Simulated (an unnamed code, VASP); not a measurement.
## Cross-check of NaTaO3 between VASP and the unnamed code

Aim: how closely do two programs agree when they are given the same cell, functional and k mesh? The cell is taken from a series of runs on this material, whose earlier steps may have relaxed, scaled, displaced or heated it; both programs get it as it stands.

Program: the unnamed code. Level of theory: plane waves, with VASP 6.6.1 beside it; LDA. Results are calculated unless marked as measured.

### Step 1. The structure

It takes space group Pnma (No. 62, orthorhombic). Conventional cell: a = 5.521 Å, b = 7.789 Å, c = 5.477 Å, α = 90.00°, β = 90.00°, γ = 90.00°. Na has 9 O at 2.42 to 2.94 Å nearest. Ta has 6 O at 1.98 Å nearest. Nearest to O lie 2 Ta at 1.98 Å and 3 Na at 2.42 to 2.94 Å. Nearest to O lie 2 Ta at 1.98 Å and 3 Na at 2.43 to 2.74 Å. Farther neighbours and most contacts between anions are not listed.

### Step 2. VASP: dielectric response, LDA

The response to a field tests empty states and converges slowly with the mesh.

Lines of VASP's logs that name or quote its potential files are left out.

INCAR

```
SYSTEM = NaTaO3
PREC = Accurate
ENCUT = 520
EDIFF = 1E-08
NELM = 120
ISMEAR = 0
SIGMA = 0.01
LREAL = .FALSE.
ALGO = Normal
GGA = CA
NBANDS = 92
LASPH = .TRUE.
LORBIT = 11
LWAVE = .FALSE.
LCHARG = .FALSE.
ISIF = 2
LEPSILON = .TRUE.
GGA_COMPAT = .FALSE.
EFERMI = MIDGAP
KPAR = 4
```

POSCAR

```
NaTaO3
1.0
    5.5212000000      0.0000000000      0.0000000000
    0.0000000000      7.7890000000      0.0000000000
    0.0000000000      0.0000000000      5.4768000000
Na Ta O
4 4 12
Direct
    0.5180000000      0.2500000000      0.0023000000
    0.4820000000      0.7500000000      0.9977000000
    0.9820000000      0.7500000000      0.5023000000
    0.0180000000      0.2500000000      0.4977000000
    0.0000000000      0.0000000000      0.0000000000
    0.0000000000      0.5000000000      0.0000000000
    0.5000000000      0.0000000000      0.5000000000
    0.5000000000      0.5000000000      0.5000000000
    0.9899000000      0.2500000000      0.9384000000
    0.0101000000      0.7500000000      0.0616000000
    0.5101000000      0.7500000000      0.4384000000
    0.4899000000      0.2500000000      0.5616000000
    0.2845000000      0.0310000000      0.2143000000
    0.7155000000      0.5310000000      0.7857000000
    0.2155000000      0.9690000000      0.7143000000
    0.7845000000      0.4690000000      0.2857000000
    0.7155000000      0.9690000000      0.7857000000
    0.2845000000      0.4690000000      0.2143000000
    0.7845000000      0.0310000000      0.2857000000
    0.2155000000      0.5310000000      0.7143000000
```

KPOINTS

```
Automatic mesh
0
Gamma
4 4 4
0 0 0
```

The projector-augmented-wave data sets are Na_pv, Ta_pv and O (LDA family, release 64).

On the command line:

```bash
$ mpirun -np 4 vasp_std
```

Numbers of over 12 decimals in the logs are rounded to 6 here.

Output:

```text
[banner, memory and clock lines left out]
running    4 mpi-ranks, on    1 nodes
 distrk:  each k-point on    1 cores,    4 groups
 distr:  one band on    1 cores,    1 groups

 POSCAR found type information on POSCAR NaTaO
 POSCAR found :  3 types and      20 ions
|                                                                             |
|               ----> ADVICE to this user running VASP <----                  |
|                                                                             |
|     You have a (more or less) 'large supercell' and for larger cells it     |
|     might be more efficient to use real-space projection operators.         |
|     Therefore, try LREAL= Auto in the INCAR file.                           |
|     Mind: For very accurate calculation, you might also keep the            |
|     reciprocal projection scheme (i.e. LREAL=.FALSE.).                      |
|                                                                             |

 LDA part: xc-table for (Slater(with rela. corr.)+CA(PZ))
 , standard interpolation
 POSCAR, INCAR and KPOINTS ok, starting setup
 FFT: planning ... GRIDC
 FFT: planning ... GRID_SOFT
 FFT: planning ... GRID
 WAVECAR not read
 entering main loop
       N       E                     dE             d eps       ncg     rms          rms(c)
DAV:   1     0.180402717237E+04    0.18040E+04   -0.73364E+04  4968   0.177E+03
DAV:   2     0.540001549162E+02   -0.17500E+04   -0.16470E+04  5368   0.505E+02
DAV:   3    -0.198893154316E+03   -0.25289E+03   -0.24552E+03  5428   0.194E+02
DAV:   4    -0.211855974995E+03   -0.12963E+02   -0.12739E+02  5920   0.465E+01
DAV:   5    -0.212286269539E+03   -0.43029E+00   -0.42832E+00  5728   0.865E+00    0.703E+01
DAV:   6    -0.181036223719E+03    0.31250E+02   -0.13879E+02  6288   0.489E+01    0.269E+01
DAV:   7    -0.180376864825E+03    0.65936E+00   -0.96853E+00  5912   0.119E+01    0.163E+01
DAV:   8    -0.180060367853E+03    0.31650E+00   -0.10242E+00  5660   0.498E+00    0.251E+00
DAV:   9    -0.180039958890E+03    0.20409E-01   -0.89780E-02  5696   0.143E+00    0.471E-01
DAV:  10    -0.180035030638E+03    0.49283E-02   -0.41809E-02  5880   0.767E-01    0.156E-01
DAV:  11    -0.180034610852E+03    0.41979E-03   -0.31903E-03  5800   0.214E-01    0.386E-02
DAV:  12    -0.180034613392E+03   -0.25398E-05   -0.14363E-04  6428   0.517E-02    0.206E-02
DAV:  13    -0.180034607952E+03    0.54395E-05   -0.32956E-05  5784   0.261E-02    0.678E-03
DAV:  14    -0.180034607445E+03    0.50735E-06   -0.39795E-06  6044   0.954E-03    0.174E-03
DAV:  15    -0.180034607475E+03   -0.29811E-07   -0.59301E-07  5848   0.273E-03    0.154E-03
DAV:  16    -0.180034607460E+03    0.15038E-07   -0.11803E-07  5148   0.171E-03    0.910E-04
DAV:  17    -0.180034607449E+03    0.11283E-07   -0.10281E-07  5048   0.124E-03    0.437E-04
DAV:  18    -0.180034607446E+03    0.22792E-08   -0.98523E-09  3372   0.508E-04
   1 F= -.18003461E+03 E0= -.18003461E+03  d E =0.000000E+00
 Linear response reoptimize wavefunctions to high precision
DAV:   1    -0.180034607446E+03   -0.21828E-09   -0.30488E-09  3112   0.250E-04
DAV:   2    -0.180034607447E+03   -0.69122E-10   -0.72854E-10  3000   0.135E-04
 Linear response G [H, r] |phi>, progress :
  Direction:   1
       N       E                     dE             d eps       ncg     rms
RMM:   1    -0.594908391964E+03   -0.59491E+03   -0.23777E+02  7696   0.219E+02
RMM:   2    -0.557416626297E+03    0.37492E+02   -0.14475E+02  8486   0.433E+01
RMM:   3    -0.558829273844E+03   -0.14126E+01   -0.14573E+01  9989   0.118E+01
RMM:   4    -0.558969950878E+03   -0.14068E+00   -0.11772E+00 10395   0.301E+00
RMM:   5    -0.558980621387E+03   -0.10671E-01   -0.93405E-02 10514   0.811E-01
RMM:   6    -0.558980471170E+03    0.15022E-03    0.67971E-04 10939   0.231E-01
RMM:   7    -0.558980923876E+03   -0.45271E-03    0.37847E-03 11192   0.882E-02
RMM:   8    -0.558981649134E+03   -0.72526E-03   -0.13947E-02 11359   0.531E-02
RMM:   9    -0.558982130575E+03   -0.48144E-03   -0.20842E-02 11613   0.441E-02
RMM:  10    -0.558982284249E+03   -0.15367E-03   -0.96551E-03 11700   0.417E-02
RMM:  11    -0.558982419866E+03   -0.13562E-03   -0.90970E-03 11774   0.409E-02
RMM:  12    -0.558982116988E+03    0.30288E-03   -0.88112E-03 11809   0.408E-02
 Linear response G [H, r] |phi>, progress :
  Direction:   2
       N       E                     dE             d eps       ncg     rms
RMM:   1    -0.594211114305E+03   -0.59421E+03   -0.21882E+02  7675   0.212E+02
RMM:   2    -0.556792057014E+03    0.37419E+02   -0.14157E+02  8496   0.423E+01
RMM:   3    -0.558626181104E+03   -0.18341E+01   -0.14259E+01  9872   0.108E+01
RMM:   4    -0.558693478283E+03   -0.67297E-01   -0.86391E-01 10380   0.276E+00
RMM:   5    -0.558724270471E+03   -0.30792E-01   -0.51927E-02 10346   0.743E-01
[...]
N       E                     dE             d eps       ncg     rms
RMM:   1    -0.596990061646E+03   -0.59699E+03   -0.21502E+02  7674   0.220E+02
RMM:   2    -0.556801376243E+03    0.40189E+02   -0.14252E+02  8472   0.442E+01
RMM:   3    -0.558815627746E+03   -0.20143E+01   -0.14904E+01 10019   0.119E+01
RMM:   4    -0.558959718798E+03   -0.14409E+00   -0.13569E+00 10355   0.298E+00
RMM:   5    -0.558946302044E+03    0.13417E-01   -0.10926E-01 10493   0.810E-01
[...]
RMM:  12    -0.295644804869E+01   -0.73370E-08   -0.64180E-06  9345   0.194E-03
 change of polarisation eV/A/(eV/A) component  2 :    -0.005     5.913    -0.006
 dielectric tensor                  component  2 :    -0.004     5.543    -0.005
 Linear response to external field (no local field effect), progress :
  Direction:   3
       N       E                     dE             d eps       ncg     rms          rms(c)
RMM:   1    -0.280070722781E+01   -0.28007E+01   -0.13218E+01  9553   0.616E+00
RMM:   2    -0.297345635549E+01   -0.17275E+00   -0.16151E-01  9284   0.127E+00
RMM:   3    -0.297721319564E+01   -0.37568E-02   -0.11647E-02  9479   0.246E-01
RMM:   4    -0.297741830213E+01   -0.20511E-03   -0.78972E-04 10373   0.666E-02
RMM:   5    -0.297743269304E+01   -0.14391E-04   -0.79658E-05  9989   0.156E-02
RMM:   6    -0.297743368024E+01   -0.98720E-06   -0.16194E-05 10669   0.566E-03
RMM:   7    -0.297743379398E+01   -0.11374E-06   -0.92475E-06 10424   0.273E-03
RMM:   8    -0.297743380722E+01   -0.13243E-07   -0.87275E-06 10609   0.219E-03
RMM:   9    -0.297743380282E+01    0.44029E-08   -0.10708E-05 10059   0.203E-03
RMM:  10    -0.297743381018E+01   -0.73595E-08   -0.10738E-05  9629   0.199E-03
RMM:  11    -0.297743381475E+01   -0.45744E-08   -0.54586E-06  9373   0.197E-03
RMM:  12    -0.297743381832E+01   -0.35705E-08   -0.10410E-05  9335   0.197E-03
 change of polarisation eV/A/(eV/A) component  3 :    -0.378    -0.006     5.955
 dielectric tensor                  component  3 :    -0.290    -0.005     5.575
 Linear response to external field, progress :
  Direction:   1
       N       E                     dE             d eps       ncg     rms          rms(c)
RMM:   1    -0.284096827121E+01   -0.28410E+01   -0.13585E+01  9411   0.614E+00
RMM:   2    -0.302015529396E+01   -0.17919E+00   -0.16445E-01  9261   0.126E+00    0.244E+00
RMM:   3    -0.295888819305E+01    0.61267E-01   -0.11254E-01  9076   0.915E-01    0.140E+00
RMM:   4    -0.297504131125E+01   -0.16153E-01   -0.37835E-02  9245   0.642E-01    0.546E-01
RMM:   5    -0.300899519652E+01   -0.33954E-01   -0.83842E-03  9496   0.303E-01    0.112E-01
RMM:   6    -0.301507914647E+01   -0.60839E-02   -0.15172E-03  9885   0.114E-01    0.567E-02
RMM:   7    -0.301556524393E+01   -0.48610E-03   -0.29394E-04  9514   0.466E-02    0.127E-02
RMM:   8    -0.301593856728E+01   -0.37332E-03   -0.18255E-05  9970   0.113E-02    0.747E-03
RMM:   9    -0.301603337575E+01   -0.94808E-04   -0.56432E-06  9726   0.576E-03    0.102E-03
RMM:  10    -0.301605188765E+01   -0.18512E-04   -0.49680E-06 10262   0.259E-03    0.579E-04
RMM:  11    -0.301607076050E+01   -0.18873E-04   -0.60518E-06 10344   0.201E-03    0.126E-04
RMM:  12    -0.301607295459E+01   -0.21941E-05   -0.32580E-06 10596   0.181E-03    0.876E-05
RMM:  13    -0.301607305085E+01   -0.96263E-07   -0.68735E-06 10172   0.179E-03    0.381E-05
RMM:  14    -0.301607278709E+01    0.26376E-06   -0.18737E-06  9456   0.179E-03    0.147E-05
RMM:  15    -0.301607269815E+01    0.88936E-07   -0.78318E-06  8974   0.179E-03    0.610E-06
 change of polarisation eV/A/(eV/A) component  1 :     5.823    -0.005    -0.372
 dielectric tensor                  component  1 :     5.474    -0.004    -0.286
 Linear response to external field, progress :
  Direction:   2
       N       E                     dE             d eps       ncg     rms          rms(c)
RMM:   1    -0.279852123300E+01   -0.27985E+01   -0.13247E+01  9147   0.606E+00
RMM:   2    -0.295243379267E+01   -0.15391E+00   -0.16144E-01  9240   0.126E+00    0.246E+00
RMM:   3    -0.288657759181E+01    0.65856E-01   -0.13241E-01  9063   0.978E-01    0.141E+00
RMM:   4    -0.289829015966E+01   -0.11713E-01   -0.41523E-02  9187   0.653E-01    0.612E-01
RMM:   5    -0.293509999399E+01   -0.36810E-01   -0.10100E-02  9243   0.339E-01    0.122E-01
RMM:   6    -0.294127393698E+01   -0.61739E-02   -0.20724E-03  9800   0.136E-01    0.705E-02
RMM:   7    -0.294175527148E+01   -0.48133E-03   -0.54155E-04  9390   0.586E-02    0.144E-02
RMM:   8    -0.294213834398E+01   -0.38307E-03   -0.18835E-05  9340   0.134E-02    0.509E-03
RMM:   9    -0.294221148560E+01   -0.73142E-04    0.36399E-06 10091   0.492E-03    0.102E-03
RMM:  10    -0.294224019510E+01   -0.28709E-04   -0.19026E-06 10241   0.258E-03    0.271E-04
RMM:  11    -0.294224723980E+01   -0.70447E-05   -0.59883E-06 10601   0.198E-03    0.978E-05
RMM:  12    -0.294224914158E+01   -0.19018E-05    0.39677E-06 10470   0.185E-03    0.403E-05
RMM:  13    -0.294224868894E+01    0.45264E-06   -0.96292E-06  9736   0.185E-03    0.136E-05
RMM:  14    -0.294224912664E+01   -0.43770E-06   -0.83007E-06  8975   0.186E-03    0.744E-06
 change of polarisation eV/A/(eV/A) component  2 :    -0.005     5.677    -0.007
 dielectric tensor                  component  2 :    -0.004     5.362    -0.005
 Linear response to external field, progress :
  Direction:   3
       N       E                     dE             d eps       ncg     rms          rms(c)
RMM:   1    -0.280070722781E+01   -0.28007E+01   -0.13218E+01  9553   0.616E+00
RMM:   2    -0.297345884071E+01   -0.17275E+00   -0.16153E-01  9275   0.127E+00    0.251E+00
RMM:   3    -0.289701709882E+01    0.76442E-01   -0.19222E-01  9163   0.114E+00    0.145E+00
RMM:   4    -0.290245325045E+01   -0.54362E-02   -0.41556E-02  9220   0.668E-01    0.701E-01
RMM:   5    -0.294340533848E+01   -0.40952E-01   -0.14483E-02  9086   0.405E-01    0.132E-01
RMM:   6    -0.294956029807E+01   -0.61550E-02   -0.18008E-03  9890   0.153E-01    0.735E-02
RMM:   7    -0.295028677909E+01   -0.72648E-03   -0.64449E-04  9487   0.580E-02    0.125E-02
RMM:   8    -0.295059996318E+01   -0.31318E-03   -0.76892E-05 10111   0.156E-02    0.114E-02
RMM:   9    -0.295073121213E+01   -0.13125E-03    0.61491E-05  9894   0.794E-03    0.142E-03
RMM:  10    -0.295075512122E+01   -0.23909E-04    0.40740E-05 10246   0.309E-03    0.605E-04
RMM:  11    -0.295078057485E+01   -0.25454E-04    0.35317E-05 10125   0.214E-03    0.111E-04
RMM:  12    -0.295078367343E+01   -0.30986E-05    0.38640E-05 10773   0.191E-03    0.612E-05
RMM:  13    -0.295078370894E+01   -0.35510E-07    0.31408E-05 10003   0.188E-03    0.369E-05
RMM:  14    -0.295078334989E+01    0.35905E-06    0.38336E-05  9443   0.189E-03    0.149E-05
RMM:  15    -0.295078342430E+01   -0.74409E-07    0.36447E-05  8958   0.190E-03    0.804E-06
 change of polarisation eV/A/(eV/A) component  3 :    -0.373    -0.006     5.694
 dielectric tensor                  component  3 :    -0.286    -0.005     5.375
 Born effective charges drift removed
```

(Continued in part 2 of 2.)

[Lines on the potential files, build, host, timing and source positions are cut from VASP's logs without a mark.]

[Logs are printed without paths, hosts, clocks, repeated set-up lines and the standing remarks that a program may print on its own settings, such as how far it seeks lower states.]

[Hosts, paths, dates, database ids (printed as entryN), source tags and the programs' standing remarks are cut or masked in the printed files.]

[VASP runs that did not converge can be left out without a line of their own.]
